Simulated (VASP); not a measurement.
## WCl6: molecular dynamics

Aim: follow WCl6 in time and read averages from the run. The start is a cell from a database of measured crystal structures.

Method: PBEsol, no spin polarisation; plane waves and PAW (W, Cl), in VASP 6.6.1.

The database entry behind the starting cell is an old determination (1943), so it need not match the best structure at ambient conditions.

**1. The structure**

The structure is trigonal, space group R-3 (No. 148). Conventional cell: a = 6.088 Å, b = 6.088 Å, c = 16.680 Å, α = 90.00°, β = 90.00°, γ = 120.00°. Nearest to W lie 6 Cl at 2.24 Å. Cl has 1 W at 2.24 Å nearest. Farther neighbours and most contacts between anions are not listed.

Coordinates:

```cif
data_structure
_symmetry_space_group_name_H-M 'R-3:H'
_symmetry_Int_Tables_number 148
_cell_length_a 6.0880
_cell_length_b 6.0880
_cell_length_c 16.6800
_cell_angle_alpha 90.000
_cell_angle_beta 90.000
_cell_angle_gamma 120.000
_cell_volume 535.40
loop_
_atom_site_label
_atom_site_type_symbol
_atom_site_symmetry_multiplicity
_atom_site_Wyckoff_symbol
_atom_site_fract_x
_atom_site_fract_y
_atom_site_fract_z
_atom_site_occupancy
W1 W 3 a 0.00000 0.00000 0.00000 1
Cl1 Cl 18 f 0.66667 0.62833 0.25333 1
```

**2. Relax the host**

First cell and atoms are relaxed at a raised cutoff, so that later runs start from this functional's own cell.

File INCAR:

```
SYSTEM = WCl6
PREC = Accurate
ENCUT = 350
EDIFF = 1E-06
NELM = 120
ISMEAR = 0
SIGMA = 0.1
LREAL = .FALSE.
ALGO = Normal
GGA = PS
NBANDS = 31
LASPH = .TRUE.
LORBIT = 11
LWAVE = .FALSE.
LCHARG = .FALSE.
KPAR = 4
IBRION = 2
NSW = 40
ISIF = 3
EDIFFG = -0.02
POTIM = 0.4
```

File POSCAR:

```
WCl6
1.0
    3.0440000000      1.7574542194      5.5600000000
   -3.0440000000      1.7574542194      5.5600000000
    0.0000000000     -3.5149084388      5.5600000000
W Cl
1 6
Direct
    0.0000000000      0.0000000000      0.0000000000
    0.9200000000      0.2150000000      0.6250000000
    0.2150000000      0.6250000000      0.9200000000
    0.6250000000      0.9200000000      0.2150000000
    0.0800000000      0.7850000000      0.3750000000
    0.7850000000      0.3750000000      0.0800000000
    0.3750000000      0.0800000000      0.7850000000
```

File KPOINTS:

```
Automatic mesh
0
Gamma
4 4 4
0 0 0
```

PAW data sets: W and Cl (PBE family, release 64).

Started as:

```sh
> mpirun -np 4 vasp_std
```

The log of the run:

```text
[banner, memory and clock lines left out]
running    4 mpi-ranks, on    1 nodes
 distrk:  each k-point on    1 cores,    4 groups
 distr:  one band on    1 cores,    1 groups

 POSCAR found type information on POSCAR W Cl
 POSCAR found :  2 types and       7 ions
|                                                                             |
|               ----> ADVICE to this user running VASP <----                  |
|                                                                             |
|     You enforced a specific xc type in the INCAR file but a different       |
|     [... a line on the potential file left out ...]
|     I HOPE YOU KNOW WHAT YOU ARE DOING!                                     |
|                                                                             |

 LDA part: xc-table for (Slater+PW92), standard interpolation
 POSCAR, INCAR and KPOINTS ok, starting setup
 FFT: planning ... GRIDC
 FFT: planning ... GRID_SOFT
 FFT: planning ... GRID
 WAVECAR not read
 entering main loop
       N       E                     dE             d eps       ncg     rms          rms(c)
DAV:   1     0.285373563518E+03    0.28537E+03   -0.17192E+04   868   0.971E+02
DAV:   2    -0.131930317527E+02   -0.29857E+03   -0.28582E+03  1224   0.241E+02
DAV:   3    -0.352784339433E+02   -0.22085E+02   -0.21946E+02  1064   0.753E+01
DAV:   4    -0.356274098198E+02   -0.34898E+00   -0.34874E+00  1044   0.112E+01
DAV:   5    -0.356365251249E+02   -0.91153E-02   -0.91131E-02  1057   0.174E+00    0.349E+01
DAV:   6    -0.319161615923E+02    0.37204E+01   -0.71745E+00  1094   0.165E+01    0.139E+01
DAV:   7    -0.315790588036E+02    0.33710E+00   -0.18937E+00   973   0.956E+00    0.102E+01
DAV:   8    -0.314385701351E+02    0.14049E+00   -0.27627E-01  1058   0.328E+00    0.112E+00
DAV:   9    -0.314364481343E+02    0.21220E-02   -0.30906E-02   994   0.111E+00    0.962E-01
DAV:  10    -0.314357150020E+02    0.73313E-03   -0.59363E-03  1090   0.379E-01    0.466E-01
DAV:  11    -0.314353438294E+02    0.37117E-03   -0.99246E-04  1050   0.168E-01    0.224E-01
DAV:  12    -0.314353743932E+02   -0.30564E-04   -0.65565E-05  1090   0.416E-02    0.954E-02
DAV:  13    -0.314353713104E+02    0.30829E-05   -0.14529E-05  1075   0.292E-02    0.170E-02
DAV:  14    -0.314353708819E+02    0.42845E-06   -0.28761E-06   881   0.110E-02
   1 F= -.31435371E+02 E0= -.31435371E+02  d E =-.314354E+02
 curvature:   0.00 expect dE= 0.000E+00 dE for cont linesearch  0.000E+00
 trial: gam= 0.00000 g(F)=  0.350E+00 g(S)=  0.515E+00 ort = 0.000E+00 (trialstep = 0.100E+01)
 search vector abs. value=  0.864E+00
 bond charge predicted
       N       E                     dE             d eps       ncg     rms          rms(c)
DAV:   1    -0.330462590351E+02   -0.16109E+01   -0.65201E+01  1022   0.390E+01    0.102E+01
DAV:   2    -0.318547891641E+02    0.11915E+01   -0.51285E+00  1015   0.127E+01    0.920E+00
DAV:   3    -0.315264270215E+02    0.32836E+00   -0.48138E-01  1017   0.483E+00    0.397E+00
DAV:   4    -0.314007562239E+02    0.12567E+00   -0.57224E-01   987   0.342E+00    0.227E+00
DAV:   5    -0.313944456429E+02    0.63106E-02   -0.25699E-02  1043   0.113E+00    0.103E+00
DAV:   6    -0.313944196065E+02    0.26036E-04   -0.30204E-03  1157   0.306E-01    0.236E-01
DAV:   7    -0.313942884715E+02    0.13113E-03   -0.59858E-04  1029   0.150E-01    0.718E-02
DAV:   8    -0.313943078765E+02   -0.19405E-04   -0.60351E-05  1008   0.397E-02    0.221E-02
DAV:   9    -0.313943113506E+02   -0.34740E-05   -0.36482E-06   985   0.105E-02    0.914E-03
DAV:  10    -0.313943117677E+02   -0.41710E-06   -0.49169E-07   693   0.418E-03
   2 F= -.31394312E+02 E0= -.31394312E+02  d E =0.410591E-01
 trial-energy change:    0.041059  1 .order   -0.019707   -0.864329    0.824915
 step:   0.4581(harm=  0.5117)  dis= 0.02025  next Energy=   -31.627498 (dE=-0.192E+00)
 bond charge predicted
       N       E                     dE             d eps       ncg     rms          rms(c)
DAV:   1    -0.321194313476E+02   -0.72512E+00   -0.19972E+01  1043   0.220E+01    0.584E+00
DAV:   2    -0.317398808192E+02    0.37955E+00   -0.14642E+00  1022   0.685E+00    0.471E+00
DAV:   3    -0.316542145724E+02    0.85666E-01   -0.14819E-01   994   0.233E+00    0.188E+00
DAV:   4    -0.316274129493E+02    0.26802E-01   -0.10824E-01   973   0.151E+00    0.122E+00
DAV:   5    -0.316261740179E+02    0.12389E-02   -0.75113E-03  1036   0.580E-01    0.368E-01
DAV:   6    -0.316263154778E+02   -0.14146E-03   -0.58723E-04  1029   0.132E-01    0.926E-02
DAV:   7    -0.316263256901E+02   -0.10212E-04   -0.44359E-05  1065   0.320E-02    0.587E-02
DAV:   8    -0.316263269590E+02   -0.12689E-05   -0.19163E-05  1032   0.222E-02    0.141E-02
DAV:   9    -0.316263262847E+02    0.67436E-06   -0.51473E-06   962   0.122E-02
   3 F= -.31626326E+02 E0= -.31626326E+02  d E =-.190955E+00
 curvature:  -0.25 expect dE=-0.715E-02 dE for cont linesearch -0.550E-04
 ZBRENT: interpolating
 opt :   0.4489  next Energy=   -31.626375 (dE=-0.191E+00)
 bond charge predicted
       N       E                     dE             d eps       ncg     rms          rms(c)
DAV:   1    -0.316265190329E+02   -0.19207E-03   -0.56157E-03  1043   0.368E-01    0.976E-02
DAV:   2    -0.316264080412E+02    0.11099E-03   -0.42067E-04  1008   0.116E-01    0.853E-02
DAV:   3    -0.316263840783E+02    0.23963E-04   -0.40475E-05  1015   0.391E-02    0.359E-02
DAV:   4    -0.316263772297E+02    0.68486E-05   -0.35548E-05  1008   0.270E-02    0.214E-02
DAV:   5    -0.316263787266E+02   -0.14969E-05   -0.17993E-06   717   0.976E-03    0.603E-03
DAV:   6    -0.316263797548E+02   -0.10281E-05   -0.30151E-07   588   0.359E-03    0.321E-03
DAV:   7    -0.316263800472E+02   -0.29241E-06   -0.72452E-08   553   0.172E-03
   4 F= -.31626380E+02 E0= -.31626380E+02  d E =-.191009E+00
 curvature:  -0.23 expect dE=-0.612E-02 dE for cont linesearch -0.124E-05
 trial: gam= 0.02887 g(F)=  0.117E-01 g(S)=  0.155E-01 ort = 0.218E-02 (trialstep = 0.890E+00)
 search vector abs. value=  0.280E-01
 bond charge predicted
       N       E                     dE             d eps       ncg     rms          rms(c)
DAV:   1    -0.316518254433E+02   -0.25446E-01   -0.13648E+00   868   0.567E+00    0.588E-01
DAV:   2    -0.316479221403E+02    0.39033E-02   -0.66531E-02  1036   0.136E+00    0.355E-01
DAV:   3    -0.316455353037E+02    0.23868E-02   -0.21515E-03  1096   0.290E-01    0.181E-01
DAV:   4    -0.316448758125E+02    0.65949E-03   -0.13555E-03  1036   0.211E-01    0.815E-02
DAV:   5    -0.316448502276E+02    0.25585E-04   -0.21284E-04  1051   0.939E-02    0.386E-02
DAV:   6    -0.316448563880E+02   -0.61604E-05   -0.34963E-05  1043   0.310E-02    0.185E-02
DAV:   7    -0.316448617365E+02   -0.53485E-05   -0.67463E-06  1043   0.140E-02    0.631E-03
DAV:   8    -0.316448625641E+02   -0.82756E-06   -0.71578E-07   721   0.601E-03
   5 F= -.31644863E+02 E0= -.31644863E+02  d E =-.184825E-01
 trial-energy change:   -0.018483  1 .order   -0.018495   -0.024196   -0.012794
 step:   1.8882(harm=  1.8882)  dis= 0.01392  next Energy=   -31.652053 (dE=-0.257E-01)
 bond charge predicted
       N       E                     dE             d eps       ncg     rms          rms(c)
DAV:   1    -0.316608908907E+02   -0.16029E-01   -0.17256E+00   868   0.637E+00    0.662E-01
DAV:   2    -0.316559797090E+02    0.49112E-02   -0.83985E-02  1043   0.152E+00    0.387E-01
DAV:   3    -0.316529395976E+02    0.30401E-02   -0.27228E-03  1120   0.319E-01    0.198E-01
DAV:   4    -0.316521443675E+02    0.79523E-03   -0.17765E-03  1050   0.232E-01    0.727E-02
DAV:   5    -0.316521396392E+02    0.47283E-05   -0.20285E-04  1050   0.916E-02    0.439E-02
DAV:   6    -0.316521460946E+02   -0.64554E-05   -0.32723E-05  1043   0.304E-02    0.217E-02
DAV:   7    -0.316521536599E+02   -0.75653E-05   -0.92271E-06  1043   0.156E-02    0.442E-03
DAV:   8    -0.316521544840E+02   -0.82411E-06   -0.66937E-07   721   0.585E-03
   6 F= -.31652154E+02 E0= -.31652154E+02  d E =-.257744E-01
 curvature:  -0.97 expect dE=-0.171E-03 dE for cont linesearch -0.295E-05
 ZBRENT: extrapolating
 opt :   1.9259  next Energy=   -31.652157 (dE=-0.258E-01)
 bond charge predicted
       N       E                     dE             d eps       ncg     rms          rms(c)
DAV:   1    -0.316521682670E+02   -0.14607E-04   -0.24625E-03   896   0.241E-01    0.250E-02
DAV:   2    -0.316521601460E+02    0.81210E-05   -0.11938E-04  1029   0.572E-02    0.143E-02
DAV:   3    -0.316521557113E+02    0.44347E-05   -0.41858E-06  1049   0.123E-02    0.727E-03
DAV:   4    -0.316521547211E+02    0.99023E-06   -0.24145E-06   784   0.845E-03
   7 F= -.31652155E+02 E0= -.31652155E+02  d E =-.257747E-01
 curvature:  -0.99 expect dE=-0.176E-03 dE for cont linesearch -0.232E-05
 ZBRENT: bracketing found
 ZBRENT: accuracy reached
 trial: gam= 0.01599 g(F)=  0.939E-04 g(S)=  0.834E-04 ort =-0.256E-03 (trialstep = 0.110E+01)
 search vector abs. value=  0.176E-03
 bond charge predicted
       N       E                     dE             d eps       ncg     rms          rms(c)
DAV:   1    -0.316523216631E+02   -0.16595E-03   -0.16598E-02   868   0.565E-01    0.554E-02
DAV:   2    -0.316523612438E+02   -0.39581E-04   -0.73791E-04  1029   0.147E-01    0.274E-02
DAV:   3    -0.316523480343E+02    0.13210E-04   -0.11270E-05  1057   0.211E-02    0.173E-02
DAV:   4    -0.316523408869E+02    0.71474E-05   -0.28983E-05  1022   0.264E-02    0.587E-03
DAV:   5    -0.316523408410E+02    0.45902E-07   -0.34441E-06   913   0.104E-02
   8 F= -.31652341E+02 E0= -.31652341E+02  d E =-.186120E-03
 ZBRENT: can't locate minimum, use default step
 trial-energy change:   -0.000186  1 .order   -0.000185   -0.000190   -0.000180
 step:   4.3881(harm= 20.4280)  dis= 0.00292  next Energy=   -31.653924 (dE=-0.177E-02)
 reached required accuracy - stopping structural energy minimisation
```

The job ended after 59 s (4 MPI ranks of Intel Xeon Platinum 8488C (Sapphire Rapids), shared host; peak memory 0.99 GiB).

The logs omit lines about the potential files and the build; timing stands in the text.

Parts of OUTCAR (step 2):

```text
ion  position               nearest neighbor table
   1  0.000  0.000  0.000-   2 2.24   4 2.24   5 2.24   7 2.24   6 2.24   3 2.24
   2  0.920  0.215  0.625-   1 2.24
   3  0.215  0.625  0.920-   1 2.24
   4  0.625  0.920  0.215-   1 2.24
   5  0.080  0.785  0.375-   1 2.24
   6  0.785  0.375  0.080-   1 2.24
   7  0.375  0.080  0.785-   1 2.24

  LATTYP: Found a trigonal (rhomboedric) cell.
 ALAT       =     6.5778553749
 COS(alpha) =     0.5716974592

 Subroutine GETGRP returns: Found  6 space group operations
 (whereof  6 operations were pure point group operations)

The static configuration has the point symmetry S_6 .

 Found     14 irreducible k-points:

   k-points           NKPTS =     14   k-points in BZ     NKDIM =     14   number of bands    NBANDS=     31

   dimension x,y,z NGX =    40 NGY =   40 NGZ =   40
   dimension x,y,z NGXF=    80 NGYF=   80 NGZF=   80

   ENCUT  =  350.0 eV  25.72 Ry    5.07 a.u.  10.03 10.03 10.03*2*pi/ulx,y,z

   NELECT =      48.0000    total number of electrons

 k-points in reciprocal lattice and weights: Automatic mesh
   0.00000000  0.00000000  0.00000000       0.016
   0.25000000  0.00000000  0.00000000       0.094
   0.50000000  0.00000000  0.00000000       0.047
   0.25000000  0.25000000  0.00000000       0.094
   0.50000000  0.25000000 -0.00000000       0.094
   0.50000000  0.00000000 -0.25000000       0.094
  -0.25000000  0.25000000  0.00000000       0.094
   0.50000000  0.50000000  0.00000000       0.047
   0.25000000  0.25000000  0.25000000       0.031
[...]
-0.25000000  0.50000000  0.25000000       0.094
   0.50000000  0.50000000  0.50000000       0.016

 average (electrostatic) potential at core
       1 -46.6778       2 -94.3882       3 -94.3882       4 -94.3882       5 -94.3882
       6 -94.3882       7 -94.3882

 E-fermi :   0.1552

 k-point     1 :       0.0000    0.0000    0.0000
  band No.  band energies     occupation
    ...
     20      -0.6070      2.00000
     21      -0.6070      2.00000
     22      -0.4989      2.00000
     23      -0.4989      2.00000
     24      -0.3392      2.00000
     25       1.3091      0.00000
     26       1.6443      0.00000
     27       1.6443      0.00000
     28       5.2849      0.00000
     29       5.2849      0.00000
    ...

 k-point     2 :       0.2500    0.0000    0.0000
  band No.  band energies     occupation
    ...
     20      -0.8540      2.00000
     21      -0.6780      2.00000
     22      -0.5645      2.00000
     23      -0.4734      2.00000
     24      -0.3615      2.00000
     25       1.4703      0.00000
     26       1.5406      0.00000
     27       1.8007      0.00000
     28       5.1504      0.00000
     29       5.2701      0.00000
    ...

 k-point     3 :       0.5000    0.0000    0.0000
  band No.  band energies     occupation
    ...
     20      -0.8167      2.00000
     21      -0.6792      2.00000
     22      -0.5417      2.00000
     23      -0.5338      2.00000
     24      -0.4242      2.00000
     25       1.3533      0.00000
     26       1.5724      0.00000
     27       1.9894      0.00000
     28       5.0345      0.00000
     29       5.2949      0.00000
    ...

  Total       -0.0460637     -0.0460637      0.0985412     -0.0000000      0.0000000     -0.0000000
  in kB       -0.3979285     -0.3979285      0.8512644     -0.0000002      0.0000000     -0.0000000
  external PRESSURE =       0.0184691 kB  Pullay stress =       0.0000000 kB

  energy-cutoff  :      350.00
  volume of cell :      185.47
      direct lattice vectors                 reciprocal lattice vectors
     3.111429619  1.796384729  5.530361150     0.160697834  0.092778938  0.060273339
    -3.111429620  1.796384728  5.530361150    -0.160697834  0.092778938  0.060273339
     0.000000001 -3.592769457  5.530361150     0.000000000 -0.185557875  0.060273339

 POSITION                                       TOTAL-FORCE (eV/Angst)
 -----------------------------------------------------------------------------------
     -0.00000     -0.00000      0.00000        -0.000000     -0.000000      0.000000
      2.17663     -0.18063      9.74035        -0.013516      0.000361      0.013310
     -1.24474     -1.79470      9.74035         0.007070      0.011525      0.013310
     -0.93189      1.97533      9.74035         0.006446     -0.011885      0.013310
     -2.17663      0.18063      6.85074         0.013516     -0.000361     -0.013310
      1.24474      1.79470      6.85074        -0.007070     -0.011525     -0.013310
      0.93189     -1.97533      6.85074        -0.006446      0.011885     -0.013310
 -----------------------------------------------------------------------------------
    total drift:                                0.000000     -0.000000      0.000000

  FREE ENERGIE OF THE ION-ELECTRON SYSTEM (eV)
  ---------------------------------------------------
  free  energy   TOTEN  =       -31.6523408410 eV

  energy  without entropy=      -31.6523408410  energy(sigma->0) =      -31.65234084

 reached required accuracy - stopping structural energy minimisation

 total charge
# of ion       s       p       d       tot
------------------------------------------
    1        0.636   0.857   3.858   5.351
    2        1.602   3.463   0.000   5.065
    3        1.602   3.463   0.000   5.065
    4        1.602   3.463   0.000   5.065
    5        1.602   3.463   0.000   5.065
    6        1.602   3.463   0.000   5.065
    7        1.602   3.463   0.000   5.065
--------------------------------------------------
tot         10.248  21.633   3.858  35.740

[... 3 further parts left out ...]
```

CONTCAR:

```
WCl6
   1.00000000000000
     3.1114296190643049    1.7963847288686061    5.5303611498056773
    -3.1114296197150026    1.7963847277415654    5.5303611498056773
     0.0000000006506973   -3.5927694566101716    5.5303611498056773
  W               Cl
     1     6
Direct
     0.0000000000000000    0.0000000000000000    0.0000000000000000
     0.9201042497436110    0.2205454365183021    0.6205996705989272
     0.2205454365183029    0.6205996705989254    0.9201042497436120
     0.6205996705989263    0.9201042497436128    0.2205454365183011
     0.0798957502563889    0.7794545634816979    0.3794003294010727
     0.7794545634816972    0.3794003294010747    0.0798957502563880
     0.3794003294010736    0.0798957502563871    0.7794545634816988
```

This run has no spin polarisation, so a moment on W, if there is one, isn't seen. The gap is read on the k-mesh alone, so it is an upper bound where the band edges lie off the mesh. The PAW data sets were made with PBE, which is usual practice but a small mismatch for other functionals. The data set W keeps the semicore shell frozen, which is cheaper and a little less accurate. The run keeps the 6 symmetry operations of its start, so it cannot find a distortion of lower symmetry.

Step by step:

```
step  energy less that of the first step (eV)  largest force (eV/Å)  pressure (GPa)  volume (Å³)
   1                                   0.0000                1.2290            4.90       178.47
   2                                   0.0411                1.1862           -4.74       195.07
   3                                  -0.1910                0.2283           -0.27       185.95
   4                                  -0.1910                0.2244           -0.18       185.80
   5                                  -0.2095                0.1284           -0.10       185.64
   6                                  -0.2168                0.0239            0.00       185.45
   7                                  -0.2168                0.0201            0.01       185.44
   8                                  -0.2170                0.0190            0.00       185.47
```

```
conventional cell, symmetrised  before   after  change
                         a (Å)   6.088   6.223  +2.2 %
                         b (Å)   6.088   6.223  +2.2 %
                         c (Å)  16.680  16.591  -0.5 %
              volume (Å³/atom)   25.50   26.50  +3.9 %
```

The atoms that moved most (Å, as changes of fractional coordinates times the final cell):

```
atom      dx      dy      dz  length
 Cl7   0.014   0.028  -0.007   0.032
 Cl4  -0.014  -0.028   0.007   0.032
 Cl5   0.017  -0.026  -0.007   0.032
 Cl2  -0.017   0.026   0.007   0.032
 Cl6  -0.031  -0.002  -0.007   0.032
 Cl3   0.031   0.002   0.007   0.032
```

Final coordinates:

```
W Cl
1.0
     3.11143    1.79638    5.53036
    -3.11143    1.79638    5.53036
     0.00000   -3.59277    5.53036
W Cl
1 6
Direct
  0.00000 0.00000 0.00000
  0.92010 0.22055 0.62060
  0.22055 0.62060 0.92010
  0.62060 0.92010 0.22055
  0.07990 0.77945 0.37940
  0.77945 0.37940 0.07990
  0.37940 0.07990 0.77945
```

Numbers from this step:

```yaml
electronic_cycles: 65
electrons: 48
free_energy_toten: -31.65 eV
fermi_energy: 0.1552 eV
labelled_metallic_from_the_levels_on_this_mesh: no
gap_on_the_k_mesh: 1.615 eV
least_direct_gap_on_the_k_mesh: 1.648 eV
```

The run ended after 8 ionic steps, 0.217 eV below its first step, once forces and stress met EDIFFG = -0.02.

(Continued in part 2 of 3.)

[Lines on the potential files, build, host, timing and source positions are cut from VASP's logs without a mark.]

[Logs are printed without paths, hosts, clocks, repeated set-up lines and the standing remarks that a program may print on its own settings, such as how far it seeks lower states.]

[Hosts, paths, dates, database ids (printed as entryN), source tags and the programs' standing remarks are cut or masked in the printed files.]

[Runs that stopped without an error message from VASP are left out.]
